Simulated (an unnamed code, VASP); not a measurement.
# Cross-check of Si27C26N (Moissanite 3C) between VASP and the unnamed code

Aim: how closely do two programs agree when they are given the same cell, functional and k mesh? The structure shown is the end of the VASP relaxation below.

Calculated with the unnamed code; plane waves, with VASP 6.6.1 beside it; single point at PBEsol.

## Step 1: The structure

The cell holds 54 atoms: 27 Si, 1 N and 26 C. Its edges and angles: a = 9.245 Å, b = 9.245 Å, c = 9.245 Å, α = 60.0°, β = 60.0°, γ = 60.0°. It derives from SiC (Moissanite 3C). Nearest the centre at fractional (0.250, 0.250, 0.250): N28 at 0.01 Å, Si14 at 1.91 Å, Si13 at 1.91 Å, Si11 at 1.91 Å, Si5 at 1.92 Å, C37 at 3.06 Å, C39 at 3.06 Å, C43 at 3.06 Å. The cell carries charge +1.

## Step 2: VASP: relaxation, PBEsol

This run makes the geometry at which the two programs are then compared.

Lines of VASP's logs that name or quote its potential files are left out.

File INCAR:

```
SYSTEM = Si27C26N
PREC = Normal
ENCUT = 400
EDIFF = 1E-05
NELM = 120
ISMEAR = 0
SIGMA = 0.05
LREAL = Auto
ALGO = Fast
GGA = PS
NELECT = 216
LORBIT = 11
LWAVE = True
LCHARG = .FALSE.
KPAR = 4
NCORE = 2
IBRION = 2
NSW = 50
ISIF = 2
EDIFFG = -0.03
POTIM = 0.4
MAXMIX = 40
ISYM = 0
```

File POSCAR:

```
Si27C26N
1.0
    0.0000000000      6.5370000000      6.5370000000
    6.5370000000      0.0000000000      6.5370000000
    6.5370000000      6.5370000000      0.0000000000
Si N C
27 1 26
Direct
    0.0000000000      0.0000000000      0.0000000000
    0.0000000000      0.0000000000      0.3333333300
    0.0000000000      0.0000000000      0.6666666700
    0.0000000000      0.3333333300      0.0000000000
    0.0002097900      0.3309109800      0.3323759100
    0.0000000000      0.3333333300      0.6666666700
    0.0000000000      0.6666666700      0.0000000000
    0.0000000000      0.6666666700      0.3333333300
    0.0000000000      0.6666666700      0.6666666700
    0.3333333300      0.0000000000      0.0000000000
    0.3250555300      0.0065448700      0.3365077800
    0.3333333300      0.0000000000      0.6666666700
    0.3311153300      0.3363198700      0.9946545500
    0.3286991100      0.3348320500      0.3323349100
    0.3333333300      0.3333333300      0.6666666700
    0.3333333300      0.6666666700      0.0000000000
    0.3333333300      0.6666666700      0.3333333300
    0.3333333300      0.6666666700      0.6666666700
    0.6666666700      0.0000000000      0.0000000000
    0.6666666700      0.0000000000      0.3333333300
    0.6666666700      0.0000000000      0.6666666700
    0.6666666700      0.3333333300      0.0000000000
    0.6666666700      0.3333333300      0.3333333300
    0.6666666700      0.3333333300      0.6666666700
    0.6666666700      0.6666666700      0.0000000000
    0.6666666700      0.6666666700      0.3333333300
    0.6666666700      0.6666666700      0.6666666700
    0.2430710300      0.2514440500      0.2494445800
    0.2480627200      0.2489990400      0.5883902300
    0.2520996500      0.2500499800      0.9166118700
    0.2483602900      0.5845378500      0.2528167900
    0.2500000000      0.5833333300      0.5833333300
    0.2471232400      0.5796688000      0.9196948800
    0.2497208600      0.9209037900      0.2472902400
    0.2546204400      0.9176398200      0.5817838100
    0.2500000000      0.9166666700      0.9166666700
    0.5774745900      0.2526987400      0.2553480000
    0.5833333300      0.2500000000      0.5833333300
    0.5816473300      0.2484066100      0.9184157700
    0.5833333300      0.5833333300      0.2500000000
    0.5833333300      0.5833333300      0.5833333300
    0.5833333300      0.5833333300      0.9166666700
    0.5856255400      0.9105161700      0.2504107300
    0.5833333300      0.9166666700      0.5833333300
    0.5833333300      0.9166666700      0.9166666700
    0.9156901800      0.2466148600      0.2495087200
    0.9115650700      0.2500860200      0.5832772100
    0.9166666700      0.2500000000      0.9166666700
    0.9140027600      0.5849484300      0.2507324800
    0.9166666700      0.5833333300      0.5833333300
    0.9166666700      0.5833333300      0.9166666700
    0.9166666700      0.9166666700      0.2500000000
    0.9166666700      0.9166666700      0.5833333300
    0.9166666700      0.9166666700      0.9166666700
```

File KPOINTS:

```
Automatic mesh
0
Gamma
2 2 2
0 0 0
```

Potentials, in the order of the species: Si, N and C (PBE family, release 64).

Started as:

```console
$ mpirun -np 8 vasp_std
```

Numbers of over 12 decimals in the logs are rounded to 6 here.

Output:

```text
[banner, memory and clock lines left out]
running    8 mpi-ranks, on    1 nodes
[...]
|                                                                             |
|               ----> ADVICE to this user running VASP <----                  |
|                                                                             |
|     You enforced a specific xc type in the INCAR file but a different       |
|     [... a line on the potential file left out ...]
|     I HOPE YOU KNOW WHAT YOU ARE DOING!                                     |
|                                                                             |

 LDA part: xc-table for (Slater+PW92), standard interpolation
 POSCAR, INCAR and KPOINTS ok, starting setup
[...]
entering main loop
       N       E                     dE             d eps       ncg     rms          rms(c)
DAV:   1     0.564417894123E+03    0.56442E+03   -0.84911E+04  2176   0.116E+03
DAV:   2    -0.421164907920E+03   -0.98558E+03   -0.94394E+03  2752   0.228E+02
[...]
RMM:  14    -0.438550419578E+03    0.76026E-04   -0.35111E-04  2176   0.442E-02    0.227E-02
RMM:  15    -0.438550430416E+03   -0.10838E-04   -0.14764E-04  2156   0.253E-02    0.117E-02
RMM:  16    -0.438550428407E+03    0.20094E-05   -0.19152E-05  1394   0.996E-03
   1 F= -.43855043E+03 E0= -.43855043E+03  d E =-.438550E+03
[... from here on, the cycles between the ionic steps are left out ...]
   2 F= -.43892596E+03 E0= -.43892596E+03  d E =-.375531E+00
   3 F= -.43904764E+03 E0= -.43904764E+03  d E =-.497209E+00
   4 F= -.43909062E+03 E0= -.43909062E+03  d E =-.429780E-01
   5 F= -.43909062E+03 E0= -.43909062E+03  d E =-.429821E-01
   6 F= -.43909908E+03 E0= -.43909908E+03  d E =-.845927E-02
   7 F= -.43909972E+03 E0= -.43909972E+03  d E =-.910432E-02
   8 F= -.43910263E+03 E0= -.43910263E+03  d E =-.291142E-02
   9 F= -.43910305E+03 E0= -.43910305E+03  d E =-.332294E-02
  10 F= -.43910434E+03 E0= -.43910434E+03  d E =-.129574E-02
  11 F= -.43910434E+03 E0= -.43910434E+03  d E =-.129683E-02
  12 F= -.43910476E+03 E0= -.43910476E+03  d E =-.416816E-03
 trial-energy change:   -0.000417  1 .order   -0.000412   -0.000753   -0.000072
 step:   1.2373(harm=  1.2373)  dis= 0.00230  next Energy=  -439.104759 (dE=-0.416E-03)
 reached required accuracy - stopping structural energy minimisation
 writing wavefunctions
```

From OUTCAR (step 2):

```text
  Total      -18.6394929    -18.6481365    -18.6640851      0.0353923     -0.0050430      0.0497060
  in kB      -53.4538788    -53.4786666    -53.5244038      0.1014972     -0.0144621      0.1425458
  external PRESSURE =     -53.4856497 kB  Pullay stress =       0.0000000 kB

 POSITION                                       TOTAL-FORCE (eV/Angst)
 -----------------------------------------------------------------------------------
      6.53821      6.53458     13.06990         0.003414     -0.006310      0.003386
      8.71860      8.71335     13.06297        -0.006902      0.001793     -0.002726
     10.89488     10.89107     13.06305         0.006329      0.003014     -0.001321
      8.71794     13.06172      8.71226         0.003889      0.005135      0.000115
      4.37547      8.69596      8.69557        -0.000860      0.009442      0.005816
      6.54658     10.89031      8.71287         0.002558     -0.001249     -0.006098
     10.89483     13.06332     10.88993         0.000800     -0.000311      0.007640
      6.54749      8.71312     10.88871        -0.005162      0.008462      0.008131
      8.71830     10.89098     10.89095         0.011514     -0.009186     -0.007377
     13.06699      8.71462      8.71541         0.006351     -0.000046     -0.007930
      8.70235      4.37021      8.69686        -0.000784     -0.002233     -0.000758
     10.89623      6.54221      8.71488        -0.003962      0.001458     -0.009835
      8.70309      8.69672      4.36895        -0.007694      0.001657      0.006105
      4.37581      4.36935      4.36933         0.004977      0.000455      0.002454
[...]
-----------------------------------------------------------------------------------
    total drift:                               -0.011775      0.032945      0.038974

  FREE ENERGIE OF THE ION-ELECTRON SYSTEM (eV)
  ---------------------------------------------------
  free  energy   TOTEN  =      -439.1047601148 eV

  energy  without entropy=     -439.1047601148  energy(sigma->0) =     -439.10476011

 reached required accuracy - stopping structural energy minimisation

[... 1 further part left out ...]
```

The cell is charged against a uniform background. The gap is read on the k-mesh alone, so it is an upper bound where the band edges lie off the mesh. The PAW data sets were made with PBE, which is usual practice but a small mismatch for other functionals.

## Step 3: unnamed code: single point, PBEsol

The unnamed code runs on its default PAW (the set named soft_2) files.

The same cell, functional, mesh and smearing now go to the unnamed code, which takes its cutoff from its data sets.

File input.yaml:

```yaml
crystal:
  lattice:
    - [0.0, 6.537, 6.537]
    - [6.537, 0.0, 6.537]
    - [6.537, 6.537, 0.0]
  atoms:
    - { symbol: Si, position: [0.9994091, 0.99996323, 0.00022126] }
    - { symbol: Si, position: [0.99875433, 0.99955796, 0.33417361] }
    - { symbol: Si, position: [0.99887113, 0.99945421, 0.66719467] }
    - { symbol: Si, position: [0.99862585, 0.33413489, 0.99949554] }
    - { symbol: Si, position: [0.99556841, 0.33463956, 0.33469902] }
    - { symbol: Si, position: [0.99866901, 0.33418558, 0.66727995] }
    - { symbol: Si, position: [0.9988079, 0.66708332, 0.99955792] }
    - { symbol: Si, position: [0.99849647, 0.66720826, 0.33439574] }
    - { symbol: Si, position: [0.99920661, 0.666841, 0.66684491] }
    - { symbol: Si, position: [0.33371856, 0.99952385, 0.99940384] }
    - { symbol: Si, position: [0.33384734, 0.99655784, 0.3346872] }
    - { symbol: Si, position: [0.33355217, 0.9996105, 0.66724426] }
    - { symbol: Si, position: [0.33368369, 0.33465772, 0.99670049] }
    - { symbol: Si, position: [0.33370568, 0.33469373, 0.33469712] }
    - { symbol: Si, position: [0.33311385, 0.3339008, 0.66642079] }
    - { symbol: Si, position: [0.33351573, 0.66734824, 0.99955479] }
    - { symbol: Si, position: [0.33305854, 0.66642814, 0.33385477] }
    - { symbol: Si, position: [0.33324578, 0.66633365, 0.66645148] }
    - { symbol: Si, position: [0.66658241, 0.99943651, 0.99956726] }
    - { symbol: Si, position: [0.66634676, 0.99947115, 0.3344592] }
    - { symbol: Si, position: [0.66639852, 0.99960816, 0.66696882] }
    - { symbol: Si, position: [0.66626149, 0.33412742, 0.99957046] }
    - { symbol: Si, position: [0.66539472, 0.33392935, 0.33394829] }
    - { symbol: Si, position: [0.66542406, 0.33390336, 0.6663565] }
    - { symbol: Si, position: [0.66638728, 0.66679137, 0.99981325] }
    - { symbol: Si, position: [0.66546051, 0.66632859, 0.33400718] }
    - { symbol: Si, position: [0.66621661, 0.66684242, 0.66713594] }
    - { symbol: "N", position: [0.24914655, 0.25012738, 0.25023091] }
    - { symbol: C, position: [0.24884295, 0.24981377, 0.58255202] }
    - { symbol: C, position: [0.24877883, 0.2497325, 0.91870021] }
    - { symbol: C, position: [0.24868995, 0.5825574, 0.2497943] }
    - { symbol: C, position: [0.24930753, 0.58350778, 0.58353722] }
    - { symbol: C, position: [0.24900121, 0.58248916, 0.91870283] }
    - { symbol: C, position: [0.24894899, 0.918692, 0.2495995] }
    - { symbol: C, position: [0.24903774, 0.91860129, 0.58251008] }
    - { symbol: C, position: [0.24927664, 0.91696303, 0.91684139] }
    - { symbol: C, position: [0.58148412, 0.24969463, 0.24982618] }
    - { symbol: C, position: [0.58269967, 0.24975287, 0.58359097] }
    - { symbol: C, position: [0.58151212, 0.2496514, 0.91858882] }
    - { symbol: C, position: [0.58262046, 0.58356857, 0.24994201] }
    - { symbol: C, position: [0.58284164, 0.58354523, 0.58365433] }
    - { symbol: C, position: [0.58276568, 0.58340899, 0.91697086] }
    - { symbol: C, position: [0.58164465, 0.91859905, 0.24980955] }
    - { symbol: C, position: [0.58277269, 0.91665053, 0.58374744] }
    - { symbol: C, position: [0.58302422, 0.91659768, 0.91676923] }
    - { symbol: C, position: [0.91766193, 0.24973596, 0.24971988] }
    - { symbol: C, position: [0.91769572, 0.24966867, 0.58249473] }
    - { symbol: C, position: [0.91585602, 0.24981813, 0.91692149] }
    - { symbol: C, position: [0.91768731, 0.58242054, 0.24975698] }
    - { symbol: C, position: [0.91594178, 0.58344462, 0.583668] }
    - { symbol: C, position: [0.91619444, 0.58334368, 0.91665596] }
    - { symbol: C, position: [0.91594034, 0.91678716, 0.2501076] }
    - { symbol: C, position: [0.9162324, 0.91671533, 0.58336311] }
    - { symbol: C, position: [0.91621534, 0.91667378, 0.91683861] }
total_charge: 1
hamiltonian:
  xc: pbesol
  pseudopotentials: { kind: paw }
kpoints:
  mp_grid: { grid: [2, 2, 2] }
scf:
  occupations: { method: gaussian, width: 0.05 }
  n_extra_bands: 17
output:
  forces: true
  eigenvalues: true
  write_density: true
  write_potential: true
  elf: true
  volumetric_format: npy
```

Started as:

```console
$ dft run input.yaml --threads 8 --pin off --max-ram 18432MiB --backend cpu --events-out ev --progress --plain --runs-dir out
```

Output:

```text
scf.n_extra_bands = 17 over 108 filled bands (N_el = 216.0): the run solves 125 bands
Engine: dft, aarch64-unknown-linux-gnu
Pseudopotentials: kind: paw
Pseudopotential: Si, paw, valence charge 4, recommended cutoff 420 eV (normal), Si.paw
Pseudopotential: N, paw, valence charge 5, recommended cutoff 420 eV (normal), N.paw
Pseudopotential: C, paw, valence charge 4, recommended cutoff 420 eV (normal), C.paw
Functional definition: PBEsol
  exchange = pbesol_x
  correlation = pbesol_c
Crystal: 54 atoms, lattice volume = 558.683 Å³
Basis set: ecut = 420 eV, 10969 PW (Γ), exchange–correlation on 128×128×128 points (8 copies of the dense FFT grid, shifted against one another)
Bands: 125, of which v1, the nominal top of the filled ones, is band 108 counted from 1 (107 counted from 0)
Symmetry: 1 space group operations
Space group: P1 (ITA 1), of the structure as read, at distance tolerance 8.2e-5 Å
k-points: 8
Non-local potential: Si, projectors of the file, l = 0: 2, l = 1: 2, l = 2: 2
Non-local potential: N, projectors of the file, l = 0: 2, l = 1: 2, l = 2: 1
Non-local potential: C, projectors of the file, l = 0: 2, l = 1: 2, l = 2: 1
PAW form: soft (Blöchl's): semilocal exchange-correlation on the pseudo side does not see the compensation charge
PAW frozen core: Si, regenerated for the run's functional, and the local potential with it (the file was generated under x = pbe(κ = 0.804, μ = 0.219515), c = pbe(β = 0.066725))
PAW frozen core: N, regenerated for the run's functional, and the local potential with it (the file was generated under x = pbe(κ = 0.804, μ = 0.219515), c = pbe(β = 0.066725))
PAW frozen core: C, regenerated for the run's functional, and the local potential with it (the file was generated under x = pbe(κ = 0.804, μ = 0.219515), c = pbe(β = 0.066725))
PAW one-centre angular grid: Si, 110 points (default); XC on 64 Gauss nodes
PAW one-centre angular grid: N, 110 points (default); XC on 64 Gauss nodes
PAW one-centre angular grid: C, 110 points (default); XC on 64 Gauss nodes
Initial density: superposition of atomic densities (neutral atoms scaled as one to the charged cell's electrons: chi_scale 0, normalization atom), corrected by the library's trained network
Initial wavefunctions: pseudopotential atomic-orbital guess
Functional: x = pbesol(κ = 0.804, μ = 0.123457), c = pbesol(β = 0.046)
SCF iter   1: F=—  HF=-23598.581076 eV  |F-HF|=—  |Δ(HF+E_count)|=         —  Δρ=5.14e-3  dr2=1.93e-1  ethr=1.77e-3  ⟨swp⟩=6.8  Hψ=4825  notcnv=0  defer=35
preconditioner: auto → Resta (q_TF=auto, 2.329 Å⁻¹)  ε∞=6.4  [insulator: Δε(μ)=1.188 eV  Ē_g=9.980 eV  σ=0.050 eV  W_gap=1.00  n_scr=112 (ndim 8)  ℏωp=23.1 eV  f_vac=0.000  D(μ)=0.00/eV (n_scr^D=0)  ε∞_Penn≈6.4]
SCF iter   2: F=—  HF=-23598.533820 eV  |F-HF|=—  |Δ(HF+E_count)|=   4.73e-2  Δρ=1.73e-3  dr2=2.27e-2  ethr=8.94e-5  ⟨swp⟩=2.0  Hψ=1619  notcnv=0  defer=43
SCF iter   3: F=—  HF=-23598.529169 eV  |F-HF|=—  |Δ(HF+E_count)|=   4.65e-3  Δρ=5.62e-4  dr2=2.09e-3  ethr=1.05e-5  ⟨swp⟩=2.9  Hψ=2161  notcnv=0  defer=43
SCF iter   4: F=—  HF=-23598.529029 eV  |F-HF|=—  |Δ(HF+E_count)|=   1.41e-4  Δρ=8.97e-5  dr2=4.61e-5  ethr=9.68e-7  ⟨swp⟩=2.0  Hψ=1540  notcnv=0  defer=43
SCF iter   5: F=—  HF=-23598.529371 eV  |F-HF|=—  |Δ(HF+E_count)|=   3.43e-4  Δρ=4.65e-5  dr2=1.13e-5  ethr=2.14e-8  ⟨swp⟩=2.0  Hψ=1782  notcnv=0  defer=43
SCF iter   6: F=—  HF=-23598.529369 eV  |F-HF|=—  |Δ(HF+E_count)|=   1.75e-6  Δρ=1.28e-5  dr2=8.36e-7  ethr=5.23e-9  ⟨swp⟩=2.0  Hψ=1768  notcnv=0  defer=43
SCF iter   7: F=-23598.529369 eV  HF=-23598.529369 eV  |F-HF|=9.32e-9  |Δ(HF+E_count)|=   9.92e-8  Δρ=2.48e-6  dr2=3.50e-8  ethr=4.63e-11  ⟨swp⟩=17.6  Hψ=9073  notcnv=0
SCF 1 converged in 7 iterations: F = -23598.529369 eV  dr2 = 3.50e-8
  greatest PAW one-centre occupation: 0.781 electrons in one spin orbital (limit 2), on the N atom at site 27 (counted from 0), in its partial waves of l = 0
SCF converged after 7 iterations
Free energy (F): -23598.529369 eV
Harris-Foulkes:  -23598.529369 eV  (|F-HF|=9.32e-9)
Internal energy: -23598.529369 eV  (E = F + TS)
E sigma→0 (E₀):  -23598.529369 eV
Fermi energy:    10.021527 eV
--- Per-component energies (eV) ---
  E_band       = 744.381486
  E_kinetic    = 3673.457717
  E_local      = -2921.769075  (includes V_loc(G=0)·N_el)
  E_nonlocal   = 1415.667405
  E_hartree    = 893.388447
  E_xc         = -2823.676369
  E_vxc        = -2947.124324  (∫ρ·V_xc dr)
  E_paw        = -16073.232380  (= ΣΔE_a)
  E_vpaw       = -262.628042  (= ΣTr[D̂ρ^β])
  E_aug_tail   = 0.000397  (compensation charges beyond the density's cutoff)
  E_ewald      = -7763.794361
  E_core_change = 1.428850  (= ΣΔE_core)
  E_smearing   = -0.000000  (= −TS)
  E_closure    = 0.000000  (closes the sum)
  E_deformation_potential = 18.049898  (in the stress; not in F)
  Σ components = -23598.529369   (vs F -23598.529369, Δ=0.00e0)
--- Forces (eV/Å), atoms counted from 1 ---
  atom   1  Si     0.00432373    -0.00793259     0.00053579
  atom   2  Si    -0.00387059     0.00024564    -0.01241213
  atom   3  Si     0.00546196    -0.00111291    -0.01055590
  atom   4  Si     0.00436238    -0.00343395    -0.00021255
  atom   5  Si     0.00264455     0.00256798    -0.00108660
  atom   6  Si     0.01037877    -0.00483415    -0.00642512
  atom   7  Si     0.00004577    -0.00927114     0.00381536
  atom   8  Si     0.00192840     0.00812590     0.00550474
  atom   9  Si     0.01195331    -0.01124395    -0.00944512
  atom  10  Si     0.00110108     0.00009205    -0.00735666
  atom  11  Si    -0.00507986     0.00129675    -0.00644348
  atom  12  Si    -0.00321632     0.00520424    -0.00996254
  atom  13  Si    -0.01045667    -0.00467453     0.00877395
  atom  14  Si     0.01227353     0.00259208     0.00408181
  atom  15  Si     0.00043958    -0.00268738     0.00871132
  atom  16  Si    -0.00392269     0.00353542    -0.00583552
  atom  17  Si     0.00416668     0.01396925    -0.00783956
  atom  18  Si    -0.01307443    -0.00873078    -0.00330757
  atom  19  Si    -0.00570548    -0.00387445    -0.00477072
  atom  20  Si    -0.00163803     0.00301245    -0.00057483
  atom  21  Si    -0.00389530    -0.00345089    -0.00820753
  atom  22  Si     0.01090295     0.00550910     0.01461430
  atom  23  Si     0.00743044     0.00208945    -0.00244623
  atom  24  Si    -0.00177904    -0.00247264     0.00348427
[...]
atom  47  C      0.00495869     0.00660378     0.00597452
  atom  48  C      0.00539185     0.00455367     0.01808220
  atom  49  C      0.00597152     0.00255067     0.00257991
  atom  50  C     -0.00640658    -0.00010518     0.00741818
  atom  51  C      0.01318907    -0.00548657    -0.00364938
  atom  52  C      0.00200156     0.00359392     0.00516483
  atom  53  C      0.00436255     0.00285449    -0.01963908
  atom  54  C      0.00489478    -0.00650328    -0.00238612
  max |Σ_I F_I| component: 1.90e-6 eV/Å
--- Band table (eV; the first three rows and the last of 8) ---
  k-point 0: bands = [... 104 lower, 8.6378, 9.4006, 9.4016, 9.4021, 11.5799, 11.9688, 11.9700, 11.9823, ... 13 higher]
  k-point 1: bands = [... 104 lower, 9.0001, 9.0009, 9.1352, 9.1364, 11.7676, 12.0304, 12.0317, 12.0567, ... 13 higher]
  k-point 2: bands = [... 104 lower, 8.9998, 9.0017, 9.1355, 9.1364, 11.7673, 12.0308, 12.0311, 12.0571, ... 13 higher]
  k-point 7: bands = [... 104 lower, 9.0002, 9.0008, 9.1346, 9.1368, 11.7672, 12.0310, 12.0313, 12.0572, ... 13 higher]
```

The job ended after 16 s (8 threads of Arm Neoverse N1, shared host; peak memory 3.4 GiB).

## Step 4: Side by side

Known differences besides the PAW data sets themselves: the cutoff is 420 eV in the unnamed code and 400 eV in VASP (PREC = Normal, projectors in real space); the unnamed code makes its cores anew for this functional, VASP keeps those of its PBE data sets; VASP leaves aspherical gradient terms in its spheres out (LASPH is not set), the unnamed code keeps them. Total energies have different zeros and are not compared.

The two programs side by side:

```csv
quantity,unnamed code,VASP,difference
gap on the k mesh (eV),1.239,1.223,+0.017
```

At this near-relaxed geometry the largest component of a force difference is 10 meV/Å.

## Step 5: Results

| Item | Value |
| --- | --- |
| difference in gap on the k mesh (single point, PBEsol) | 0.017 eV |

In words: The difference in gap on the k mesh is 0.017 eV (single point, PBEsol), within the 0.08 eV picked in this series as the mark of a large difference. How closely two codes agree says nothing of how well the functional describes the real material.

[Lines on the potential files, build, host, timing and source positions are cut from VASP's logs without a mark.]

[Logs are printed without paths, hosts, clocks, repeated set-up lines and the standing remarks that a program may print on its own settings, such as how far it seeks lower states.]

[Hosts, paths, dates, database ids (printed as entryN), source tags and the programs' standing remarks are cut or masked in the printed files.]
